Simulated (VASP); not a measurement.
# Rh, partial densities around the Fermi level: which settings are enough?

Rh, Fm-3m (no. 225), 1 atom in the cell. PBE, partial densities in energy windows; PAW potentials Rh_pv (PBE set). VASP 6.6.1.

Wanted: states in the windows, as if all were filled within 5 %; shares of the elements in the window within 0.02.

POSCAR:
```
Rh
1.0
    0.0000000000      1.8978500000      1.8978500000
    1.8978500000      0.0000000000      1.8978500000
    1.8978500000      1.8978500000      0.0000000000
Rh
1
Direct
    0.0000000000      0.0000000000      0.0000000000
```

The series start from k mesh: 15 × 15 × 15; Cutoff ENCUT (eV): 500; Smearing SIGMA (eV): 0.05. Each series keeps the choices made before it, and each single choice may use up half of a tolerance. Times cover all steps of a run.

## k mesh

| k mesh | States in the windows, as if all were filled, largest deviation against the largest value | Shares of the elements in the window, largest deviation | Time (s) |
|---|---|---|---|
| 6 × 6 × 6 | 19 % | 0.000 | 6.9 |
| 10 × 10 × 10 | 7.6 % | 0.000 | 9.7 |
| 15 × 15 × 15 | 5.9 % | 0.000 | 16 |
| 21 × 21 × 21 (reference) | 0 % | 0.000 | 31 |

Chosen: 21 × 21 × 21; the next looser run is off by more than half of the tolerance, so convergence isn't shown beyond this value.

## Cutoff ENCUT (eV)

| Cutoff ENCUT (eV) | States in the windows, as if all were filled, largest deviation against the largest value | Shares of the elements in the window, largest deviation | Time (s) |
|---|---|---|---|
| 300 | 0.00065 % | 0.000 | 14 |
| 400 | 0 % | 0.000 | 26 |
| 500 | 0.00065 % | 0.000 | 31 |
| 700 (reference) | 0 % | 0.000 | 34 |

Chosen: 300, the loosest value from which every tighter one stays within half of the tolerance.

## Smearing SIGMA (eV)

| Smearing SIGMA (eV) | States in the windows, as if all were filled, largest deviation against the largest value | Shares of the elements in the window, largest deviation | Time (s) |
|---|---|---|---|
| 0.2 | 1 % | 0.000 | 12 |
| 0.05 | 0 % | 0.000 | 14 |
| 0.02 (reference) | 0 % | 0.000 | 12 |

Chosen: 0.2.

These runs use the 21 × 21 × 21 mesh, and narrower widths need denser meshes.

## All choices together

| Input | States in the windows, as if all were filled, largest deviation against the largest value | Shares of the elements in the window, largest deviation | Time (s) |
|---|---|---|---|
| program defaults, k points 0.5 per Å apart (naive) | 28 % | 0.000 | 3.4 |
| chosen settings | 1 % | 0.000 | 12 |
| reference settings throughout | 0 % | 0.000 | 31 |

The chosen settings stay within the tolerance of the reference run, but the reference itself isn't shown to be converged in: k mesh.

Values of the reference run: States in the windows, as if all were filled: 0.6617, 1.236, 1.548, 0.2021 electrons a cell; Shares of the elements in the window: 1, 1, 1, 1.

## The input

INCAR.step1:
```
SYSTEM = Rh
ALGO = Normal ; EDIFF = 1E-6
ENCUT = 300 ; GGA = PE
ISMEAR = 0 ; KPAR = 2
LASPH = .True. ; LCHARG = .False.
LMAXMIX = 4 ; LREAL = .False.
LWAVE = .True. ; NBANDS = 18
NELM = 120 ; PREC = Accurate
SIGMA = 0.2
```

INCAR.step2, as INCAR.step1 but for:
```
- KPAR = 2
- LWAVE = .True.
+ EINT = -0.25 0.25
+ ISTART = 1
+ LPARD = .True.
+ LWAVE = .False.
+ NBMOD = -3
```

INCAR.step3, as INCAR.step2 but for:
```
- EINT = -0.25 0.25
+ EINT = -1 0
```

INCAR.step4 to INCAR.step5 change the same tag again: EINT = 0 1, 1 2.

KPOINTS:
```
Automatic mesh
0
Gamma
  21 21 21
  0 0 0
```

Commands (each step's output is kept before the next begins):
```
cat potpaw_PBE.64/Rh_pv/POTCAR > POTCAR
cp INCAR.step1 INCAR
mpirun -np 2 vasp_std > vasp.out
cp INCAR.step2 INCAR
mpirun -np 1 vasp_std > vasp.out
cp INCAR.step3 INCAR
mpirun -np 1 vasp_std > vasp.out
cp INCAR.step4 INCAR
mpirun -np 1 vasp_std > vasp.out
cp INCAR.step5 INCAR
mpirun -np 1 vasp_std > vasp.out
```

The chosen input took VASP 6.6.1 12 s on 2 cores (Intel Xeon Platinum 8259CL @ 2.50GHz (Skylake/Cascade Lake)), a shared host.
